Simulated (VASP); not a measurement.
# Ga2SeS (P-3m1) in VASP: notebook

Ga2SeS is run at these levels: PBEsol; tasks: single point.

Everything below comes from runs of VASP 6.6.1. Logs are shortened: lines on timing, memory, paths and dates and some standing lists are left out, and cuts for length are marked.

**1. The cell of the first run**

It takes space group P-3m1 (No. 164, trigonal). Conventional cell: a = 3.658 Å, b = 3.658 Å, c = 19.210 Å, α = 90.00°, β = 90.00°, γ = 120.00°. Ga (site symmetry 3m) has 1 Ga at 2.43 Å and 3 Se at 2.44 Å within 3.2 Å. Within 3.1 Å of Ga (site symmetry 3m) lie 3 S at 2.36 Å and 1 Ga at 2.43 Å. Within 3.2 Å of Se (site symmetry 3m) lie 3 Ga at 2.44 Å. S (site symmetry 3m) has 3 Ga at 2.36 Å within 3.1 Å.

**2. Single point, PBEsol (the distance across one plane changed)**

File INCAR:

```
ALGO = Normal
EDIFF = 1E-7
ENCUT = 520
GGA = PS
ISIF = 2
ISMEAR = 0
LASPH = True
LCHARG = False
LREAL = False
LWAVE = False
NBANDS = 48
NELM = 100
PREC = Accurate
SIGMA = 0.05
```

File KPOINTS:

```
k-points
0
Gamma
  8 8 2
```

File POSCAR:

```
Ga2SeS
1.0
   -3.6578411923      0.0000000000      0.0000000000
   -1.8289205962     -3.1677833955      0.0000000000
    0.0000000000      0.0000000000     19.2097551096
Ga Se S
4 2 2
Direct
    0.3333333333      0.3333333333      0.2690187077
    0.6666666667      0.6666666667      0.5748106393
    0.6666666667      0.6666666667      0.7015364104
    0.3333333333      0.3333333333      0.1422929366
    0.6666666667      0.6666666667      0.3321710239
    0.3333333333      0.3333333333      0.5116583230
    0.3333333333      0.3333333333      0.7558602489
    0.6666666667      0.6666666667      0.0879690981
```

Potentials or basis: VASP PAW PBE potentials, release 64 (Ga_d, Se, S).

On the command line:

```bash
$ cat potpaw_PBE.64/Ga_d/POTCAR potpaw_PBE.64/Se/POTCAR potpaw_PBE.64/S/POTCAR > POTCAR
$ mpirun -np 1 vasp_std > vasp.out
```

OUTCAR:

```text
EDIFF = 1E-7
   ENCUT = 520
   GGA = PS
   ISIF = 2
   ISMEAR = 0
   LASPH = True
   LREAL = False
   NELM = 100
   PREC = Accurate

 ion  position               nearest neighbor table
   1  0.333  0.333  0.269-   4 2.43   5 2.44   5 2.44   5 2.44
   2  0.667  0.667  0.575-   3 2.43   6 2.44   6 2.44   6 2.44
   3  0.667  0.667  0.702-   7 2.36   7 2.36   7 2.36   2 2.43
   4  0.333  0.333  0.142-   8 2.36   8 2.36   8 2.36   1 2.43
   5  0.667  0.667  0.332-   1 2.44   1 2.44   1 2.44
   6  0.333  0.333  0.512-   2 2.44   2 2.44   2 2.44
   7  0.333  0.333  0.756-   3 2.36   3 2.36   3 2.36
   8  0.667  0.667  0.088-   4 2.36   4 2.36   4 2.36

  LATTYP: Found a hexagonal cell.
 ALAT       =     3.6578411923
 C/A-ratio  =     5.2516646021

  Lattice vectors:

 A1 = (   1.8289205962,   3.1677833955,   0.0000000000)
 A2 = (  -3.6578411923,   0.0000000000,   0.0000000000)
 A3 = (   0.0000000000,   0.0000000000,  19.2097551096)

Analysis of symmetry for initial positions (statically):
=====================================================================
 Subroutine PRICEL returns:
 Original cell was already a primitive cell.

 Routine SETGRP: Setting up the symmetry group for a
 hexagonal supercell.

 Subroutine GETGRP returns: Found 12 space group operations
 (whereof  6 operations were pure point group operations)
 out of a pool of 24 trial point group operations.

The static configuration has the point symmetry C_3v.
 The point group associated with its full space group is D_3d.

Analysis of symmetry for dynamics (positions and initial velocities):
=====================================================================
 Subroutine PRICEL returns:
 Original cell was already a primitive cell.

 Routine SETGRP: Setting up the symmetry group for a
 hexagonal supercell.

 Subroutine GETGRP returns: Found 12 space group operations
 (whereof  6 operations were pure point group operations)
 out of a pool of 24 trial point group operations.

The dynamic configuration has the point symmetry C_3v.
 The point group associated with its full space group is D_3d.

 Subroutine INISYM returns: Found 12 space group operations
 (whereof  6 operations are pure point group operations),
 and found     1 'primitive' translations

----------------------------------------------------------------------------------------

                                     Primitive cell

  volume of cell :     222.5882

  direct lattice vectors                    reciprocal lattice vectors
    -3.657841192  0.000000000  0.000000000    -0.273385297  0.157839075  0.000000000
    -1.828920596 -3.167783395  0.000000000     0.000000000 -0.315678149  0.000000000
     0.000000000  0.000000000 19.209755110     0.000000000  0.000000000  0.052056884

  length of vectors
     3.657841192  3.657841192 19.209755110     0.315678149  0.315678149  0.052056884

  position of ions in fractional coordinates (direct lattice)
     0.333333333  0.333333333  0.269018708
     0.666666667  0.666666667  0.574810639
     0.666666667  0.666666667  0.701536410
     0.333333333  0.333333333  0.142292937
     0.666666667  0.666666667  0.332171024
     0.333333333  0.333333333  0.511658323
     0.333333333  0.333333333  0.755860249
     0.666666667  0.666666667  0.087969098

  ion indices of the primitive-cell ions
   primitive index   ion index
                 1           1
                 2           2
                 3           3
                 4           4
                 5           5
                 6           6
                 7           7
                 8           8

----------------------------------------------------------------------------------------

 KPOINTS: k-points

Automatic generation of k-mesh.
 Grid dimensions read from file:
 generate k-points for:    8    8    2

 Generating k-lattice:

  Cartesian coordinates                     Fractional coordinates (reciprocal lattice)
    -0.034173162  0.019729884  0.000000000     0.125000000  0.000000000  0.000000000
     0.000000000 -0.039459769  0.000000000     0.000000000  0.125000000  0.000000000
     0.000000000  0.000000000  0.026028442     0.000000000  0.000000000  0.500000000

  Length of vectors
     0.039459769  0.039459769  0.026028442

  Shift w.r.t. Gamma in fractional coordinates (k-lattice)
     0.000000000  0.000000000  0.000000000

 Subroutine IBZKPT returns following result:
 ===========================================

 Found     20 irreducible k-points:

 Following reciprocal coordinates:
            Coordinates               Weight
  0.000000  0.000000  0.000000      1.000000
  0.125000  0.000000  0.000000      6.000000
  0.250000  0.000000  0.000000      6.000000
  0.375000  0.000000  0.000000      6.000000
  0.500000  0.000000  0.000000      3.000000
  0.250000  0.125000  0.000000      6.000000
[... 12 lines left out ...]
  0.500000  0.250000  0.500000      6.000000
 -0.375000  0.250000  0.500000      6.000000
   k-points           NKPTS =     20   k-points in BZ     NKDIM =     20   number of bands    NBANDS=     48
   number of dos      NEDOS =    301   number of ions     NIONS =      8
   total plane-waves  NPLWV = 112896
   dimension x,y,z NGX =    28 NGY =   28 NGZ =  144
   dimension x,y,z NGXF=    56 NGYF=   56 NGZF=  288
   ions per type =               4   2   2
   NGX,Y,Z   is equivalent  to a cutoff of  12.73, 12.73, 12.46 a.u.
   NGXF,Y,Z  is equivalent  to a cutoff of  25.45, 25.45, 24.92 a.u.
 SYSTEM =  unknown system
   PREC   = accura    normal or accurate (medium, high low for compatibility)
   ISTART =      0    job   : 0-new  1-cont  2-samecut
   ICHARG =      2    charge: 1-file 2-atom 10-const
   ISPIN  =      1    spin polarized calculation?
   LNONCOLLINEAR =      F non collinear calculations
   LSORBIT =      F    spin-orbit coupling
   LASPH  =      T    aspherical Exc in radial PAW
   ENCUT  =  520.0 eV  38.22 Ry    6.18 a.u.   6.80  6.80 35.72*2*pi/ulx,y,z
   NELM   =    100;   NELMIN=  2; NELMDL= -5     # of ELM steps
   EDIFF  = 0.1E-06   stopping-criterion for ELM
   LREAL  =      F    real-space projection
   EDIFFG = 0.1E-05   stopping-criterion for IOM
   NSW    =      0    number of steps for IOM
   IBRION =     -1    ionic relax: 0-MD 1-quasi-New 2-CG
   NFREE  =      0    steps in history (QN), initial steepest desc. (CG)
   ISIF   =      2    stress and relaxation
   ISYM   =      2    0-nonsym 1-usesym 2-fastsym
   POTIM  = 0.5000    time-step for ionic-motion
   TEBEG  =    0.0;   TEEND  =   0.0 temperature during run
   PSTRESS=    0.0 pullay stress
   NELECT =      76.0000    total number of electrons
   NUPDOWN=      -1.0000    fix difference up-down
   EMIN   =  10.00;   EMAX   =-10.00  energy-range for DOS
   EFERMI =   0.00;   METHOD = LEGACY
   ISMEAR =     0;   SIGMA  =   0.05  broadening in eV -4-tet -1-fermi 0-gaus
   EFERMI_NEDOS =   21; number of points for ismear=-14 and -15
   IALGO  =     38    algorithm
   IMIX   =      4    mixing-type and parameters
     AMIX     =   0.40;   BMIX     =  1.00
     AMIX_MAG =   1.60;   BMIX_MAG =  1.00
  volume/ion in A,a.u.               =      27.82       187.76
  Fermi-wavevector in a.u.,A,eV,Ry     =   1.144226  2.162274 17.813484  1.309254
  Thomas-Fermi vector in A             =   2.280919
   LORBIT       =      0    0 simple, 1 ext, 2 COOP (PROOUT), +10 PAW based schemes
   GGA     = PS    functional components
   LHFCALC =     F    Hartree Fock is set to
   AEXX    =    0.0000 exact exchange contribution
   IVDW    =     0    specifies the selected vdW correction
   LEPSILON=     F    determine dielectric tensor
   LRPA    =     F    only Hartree local field effects (RPA)
 non-spin polarized calculation
 Gauss-broadening in eV      SIGMA  =   0.05
  energy-cutoff  :      520.00
  volume of cell :      222.59
 maximum number of plane-waves:      6016
   NGX = 13   NGY = 13   NGZ = 71

 number of electron      75.9999983 magnetization

 Free energy of the ion-electron system (eV)
  ---------------------------------------------------
  ext. energy  EPLUGINS =         0.00000000
  ---------------------------------------------------
  free energy    TOTEN  =       -34.61220459 eV

  energy without entropy =      -34.61220459  energy(sigma->0) =      -34.61220459

 E-fermi :   1.7484     XC(G=0):  -8.2156

 val. band max:        1.5323753700   @ k =   0.1250   0.0000   0.0000
 cond. band min:       3.3591783758   @ k =   0.0000   0.0000   0.0000
 fundamental gap:      1.8268030057
 Fermi energy:         1.7483562040

 k-point     1 :       0.0000    0.0000    0.0000
  band No.  band energies     occupation
      1     -13.0677      2.00000
      2     -13.0677      2.00000
      3     -12.9651      2.00000
      4     -12.9651      2.00000
      5     -12.9651      2.00000
      6     -12.9651      2.00000
[... 40 lines left out ...]
     47       6.8523      0.00000
     48       7.6445      0.00000

 k-point     2 :       0.1250    0.0000    0.0000
  band No.  band energies     occupation
      1     -13.0868      2.00000
      2     -13.0867      2.00000
      3     -12.9896      2.00000
      4     -12.9895      2.00000
      5     -12.9585      2.00000
      6     -12.9585      2.00000
[... 40 lines left out ...]
     47       6.9049      0.00000
     48       7.2481      0.00000

 k-point     3 :       0.2500    0.0000    0.0000
  band No.  band energies     occupation
      1     -13.1464      2.00000
      2     -13.1462      2.00000
      3     -13.0010      2.00000
      4     -13.0010      2.00000
      5     -12.9589      2.00000
      6     -12.9514      2.00000
[... 856 lines left out ...]
     47       7.6524      0.00000
     48       7.6902      0.00000

 k-point    20 :      -0.3750    0.2500    0.5000
  band No.  band energies     occupation
      1     -13.2166      2.00000
      2     -13.2166      2.00000
      3     -13.0286      2.00000
      4     -13.0273      2.00000
      5     -12.9938      2.00000
      6     -12.9938      2.00000
[... 40 lines left out ...]
     47       7.7390      0.00000
     48       7.7759      0.00000

------------------------ aborting loop because EDIFF is reached ----------------------------------------

  FORCE on cell =-STRESS in cart. coord.  units (eV):
  Direction    XX          YY          ZZ          XY          YZ          ZX
  --------------------------------------------------------------------------------------
  -------------------------------------------------------------------------------------
  Total       -0.0215701     -0.0215701     -0.0096816     -0.0000000     -0.0000000     -0.0000000
  in kB       -0.1552607     -0.1552607     -0.0696878     -0.0000000     -0.0000000     -0.0000000
  external PRESSURE =      -0.1267364 kB  Pullay stress =       0.0000000 kB

 VOLUME and BASIS-vectors are now :
 -----------------------------------------------------------------------------
  energy-cutoff  :      520.00
  volume of cell :      222.59
      direct lattice vectors                 reciprocal lattice vectors
    -3.657841192  0.000000000  0.000000000    -0.273385297  0.157839075  0.000000000
    -1.828920596 -3.167783395  0.000000000     0.000000000 -0.315678149  0.000000000
     0.000000000  0.000000000 19.209755110     0.000000000  0.000000000  0.052056884

 POSITION                                       TOTAL-FORCE (eV/Angst)
 -----------------------------------------------------------------------------------
     -1.82892     -1.05593      5.16778        -0.000000      0.000000     -0.027229
     -3.65784     -2.11186     11.04197         0.000000     -0.000000      0.027229
     -3.65784     -2.11186     13.47634         0.000000      0.000000     -0.015566
     -1.82892     -1.05593      2.73341        -0.000000     -0.000000      0.015566
     -3.65784     -2.11186      6.38092         0.000000      0.000000      0.019623
     -1.82892     -1.05593      9.82883         0.000000      0.000000     -0.019623
     -1.82892     -1.05593     14.51989         0.000000      0.000000      0.008232
     -3.65784     -2.11186      1.68986         0.000000      0.000000     -0.008232
 -----------------------------------------------------------------------------------
    total drift:                               -0.000000     -0.000000     -0.000005

  FREE ENERGIE OF THE ION-ELECTRON SYSTEM (eV)
  ---------------------------------------------------
  free  energy   TOTEN  =       -34.6122045940 eV

  energy  without entropy=      -34.6122045940  energy(sigma->0) =      -34.61220459
```

Run time: 2.5 min. Hardware: 1 thread of Intel Xeon 6975P-C (Granite Rapids), shared host; peak memory 0.43 GiB.

Results:

* Free energy: -34.6122 eV
* Pressure: 0.0 GPa
* Largest force: 0.027 eV/Å
* Band gap on the k mesh: 1.83 eV (least direct gap 1.88 eV)

Forces in eV/Å, atoms in the order of the input:
```
Ga   0.000  0.000 -0.027
Ga   0.000  0.000  0.027
Ga   0.000  0.000 -0.016
Ga   0.000  0.000  0.016
Se   0.000  0.000  0.020
Se   0.000  0.000 -0.020
S    0.000  0.000  0.008
S    0.000  0.000 -0.008
```

Caveat: the cell differs from its parent crystal (the distance across one plane changed); the PAW data sets were made with another functional, which shifts forces and pressure a little. A k mesh can miss the band edges.

**3. Single point, PBEsol (the distance across one plane changed)**

File INCAR:

```
SYSTEM = Ga2SeS
ALGO = Normal
EDIFF = 1E-7
ENCUT = 520
GGA = PS
ISIF = 2
ISMEAR = 0
LASPH = .True.
LCHARG = .False.
LREAL = .False.
LWAVE = .False.
NBANDS = 48
NELM = 60
PREC = Accurate
SIGMA = 0.05
```

File KPOINTS:

```
k-points
0
Gamma
  8 8 2
  0 0 0
```

File POSCAR:

```
Ga2SeS
1.0
   -3.6578411923      0.0000000000      0.0000000000
   -1.8289205962     -3.1677833955      0.0000000000
    0.0000000000      0.0000000000     20.7097551096
Ga Se S
4 2 2
Direct
    0.3333333333      0.3333333333      0.2495337809
    0.6666666667      0.6666666667      0.5331773146
    0.6666666667      0.6666666667      0.6507243844
    0.3333333333      0.3333333333      0.1319867111
    0.6666666667      0.6666666667      0.3081119980
    0.3333333333      0.3333333333      0.4745990975
    0.3333333333      0.3333333333      0.7011135670
    0.6666666667      0.6666666667      0.0815975285
```

Potentials or basis: VASP PAW PBE potentials, release 64 (Ga_d, Se, S).

On the command line:

```bash
$ cat potpaw_PBE.64/Ga_d/POTCAR potpaw_PBE.64/Se/POTCAR potpaw_PBE.64/S/POTCAR > POTCAR
$ mpirun -np 1 vasp_std > vasp.out
```

Wall time 3 min (1 thread of Intel Xeon 6975P-C (Granite Rapids), shared host); peak memory 0.46 GiB.

Results (log left out):

```yaml
Free_energy: -34.6115 eV
Pressure: 0.0 GPa
Largest_force: 0.027 eV/Å
Band_gap_on_the_k_mesh: 1.85 eV (least direct gap 1.90 eV)
```

Forces in eV/Å, atoms in the order of the input:
```
Ga   0.000  0.000 -0.027
Ga   0.000  0.000  0.027
Ga   0.000  0.000 -0.016
Ga   0.000  0.000  0.016
Se   0.000  0.000  0.019
Se   0.000  0.000 -0.019
S    0.000  0.000  0.008
S    0.000  0.000 -0.008
```

Levels at points of the mesh, in eV from the valence-band top:
| k point | band 36 | band 37 | band 38 | band 39 | band 40 | band 41 |
| --- | --- | --- | --- | --- | --- | --- |
| (0.00, 0.00, 0.00) | -0.35 | -0.35 | -0.05 | 1.85 | 2.26 | 3.11 |
| (0.50, 0.00, 0.00) | -1.73 | -1.69 | -1.47 | 1.93 | 2.03 | 2.22 |
| (0.00, 0.00, 0.50) | -0.35 | -0.35 | -0.06 | 1.85 | 2.26 | 3.11 |
| (0.50, 0.00, 0.50) | -1.73 | -1.69 | -1.47 | 1.93 | 2.03 | 2.22 |

Caveat: the cell differs from its parent crystal (the distance across one plane changed); the PAW data sets were made with another functional, which shifts forces and pressure a little.

**4. Single point, PBEsol (the distance across one plane changed)**

File INCAR:

```
ALGO = Normal ; EDIFF = 1E-6
ENCUT = 520 ; GGA = PS
ISIF = 2 ; ISMEAR = 0
LASPH = True ; LCHARG = True
LELF = True ; LREAL = False
LVHAR = True ; LWAVE = False
NBANDS = 48 ; NELM = 60
PREC = Accurate ; SIGMA = 0.05
```

File KPOINTS:

```
k-points
0
Gamma
  8 8 2
```

File POSCAR:

```
Ga2SeS
1.0
   -3.6578411923      0.0000000000      0.0000000000
   -1.8289205962     -3.1677833955      0.0000000000
    0.0000000000      0.0000000000     22.2097551096
Ga Se S
4 2 2
Direct
    0.3333333333      0.3333333333      0.2326807958
    0.6666666667      0.6666666667      0.4971676437
    0.6666666667      0.6666666667      0.6067758324
    0.3333333333      0.3333333333      0.1230726071
    0.6666666667      0.6666666667      0.2873027637
    0.3333333333      0.3333333333      0.4425456758
    0.3333333333      0.3333333333      0.6537618360
    0.6666666667      0.6666666667      0.0760866036
```

On the command line:

```bash
$ cat potpaw_PBE.64/Ga_d/POTCAR potpaw_PBE.64/Se/POTCAR potpaw_PBE.64/S/POTCAR > POTCAR
$ mpirun -np 1 vasp_std > vasp.out
```

Wall time 3.6 min (1 thread of Intel Xeon 6975P-C (Granite Rapids), shared host); peak memory 0.49 GiB.

It converged, with:

| Property | Result |
| --- | --- |
| Free energy | -34.6113 eV |
| Largest force | 0.026 eV/Å |
| Band gap on the k mesh | 1.85 eV (least direct gap 1.91 eV) |

Forces on the atoms (eV/Å):
```
Ga   0.000  0.000 -0.026
Ga   0.000  0.000  0.026
Ga   0.000  0.000 -0.016
Ga   0.000  0.000  0.016
Se   0.000  0.000  0.020
Se   0.000  0.000 -0.020
S    0.000  0.000  0.008
S    0.000  0.000 -0.008
```

Levels at points of the mesh, in eV from the valence-band top:
| k point | band 34 | band 35 | band 36 | band 37 | band 38 | band 39 | band 40 | band 41 | band 42 | band 43 |
| --- | --- | --- | --- | --- | --- | --- | --- | --- | --- | --- |
| (0.00, 0.00, 0.00) | -0.42 | -0.42 | -0.34 | -0.34 | -0.06 | 1.85 | 2.26 | 3.11 | 3.19 | 4.79 |
| (0.50, 0.00, 0.00) | -1.96 | -1.85 | -1.73 | -1.69 | -1.47 | 1.93 | 2.03 | 2.23 | 2.46 | 4.01 |
| (0.00, 0.00, 0.50) | -0.42 | -0.42 | -0.34 | -0.34 | -0.06 | 1.85 | 2.26 | 3.11 | 3.19 | 4.79 |
| (0.50, 0.00, 0.50) | -1.96 | -1.85 | -1.73 | -1.69 | -1.47 | 1.93 | 2.03 | 2.23 | 2.46 | 4.01 |

Caveat: the cell differs from its parent crystal (the distance across one plane changed); there is no dipole correction, which matters where the two faces differ; the PAW data sets were made with another functional, which shifts forces and pressure a little.

**5. Summary**

| cell | gap on the mesh (eV) | pressure (GPa) | largest force (eV/Å) |
| --- | --- | --- | --- |
| a = 3.658, b = 3.658, c = 19.210 Å, angles 90.0, 90.0, 60.0°, 8 atoms | 1.83 | 0.0 | 0.03 |
| a = 3.658, b = 3.658, c = 20.710 Å, angles 90.0, 90.0, 60.0°, 8 atoms | 1.85 | 0.0 | 0.03 |
| a = 3.658, b = 3.658, c = 22.210 Å, angles 90.0, 90.0, 60.0°, 8 atoms | 1.85 | - | 0.03 |

Alike in all rows: task single point; level PBEsol; potentials or basis VASP PAW PBE potentials, release 64 (Ga_d, Se, S); no spin polarisation; k mesh 8 × 8 × 2; cutoff (eV) 520; smearing gaussian 0.05 eV.

Caveats: the PAW data sets were made with another functional, which shifts forces and pressure a little; there is no dipole correction, which matters where the two faces differ (at least some runs).

Total energies depend on the potentials used, so only differences within one code and one set of settings carry meaning.
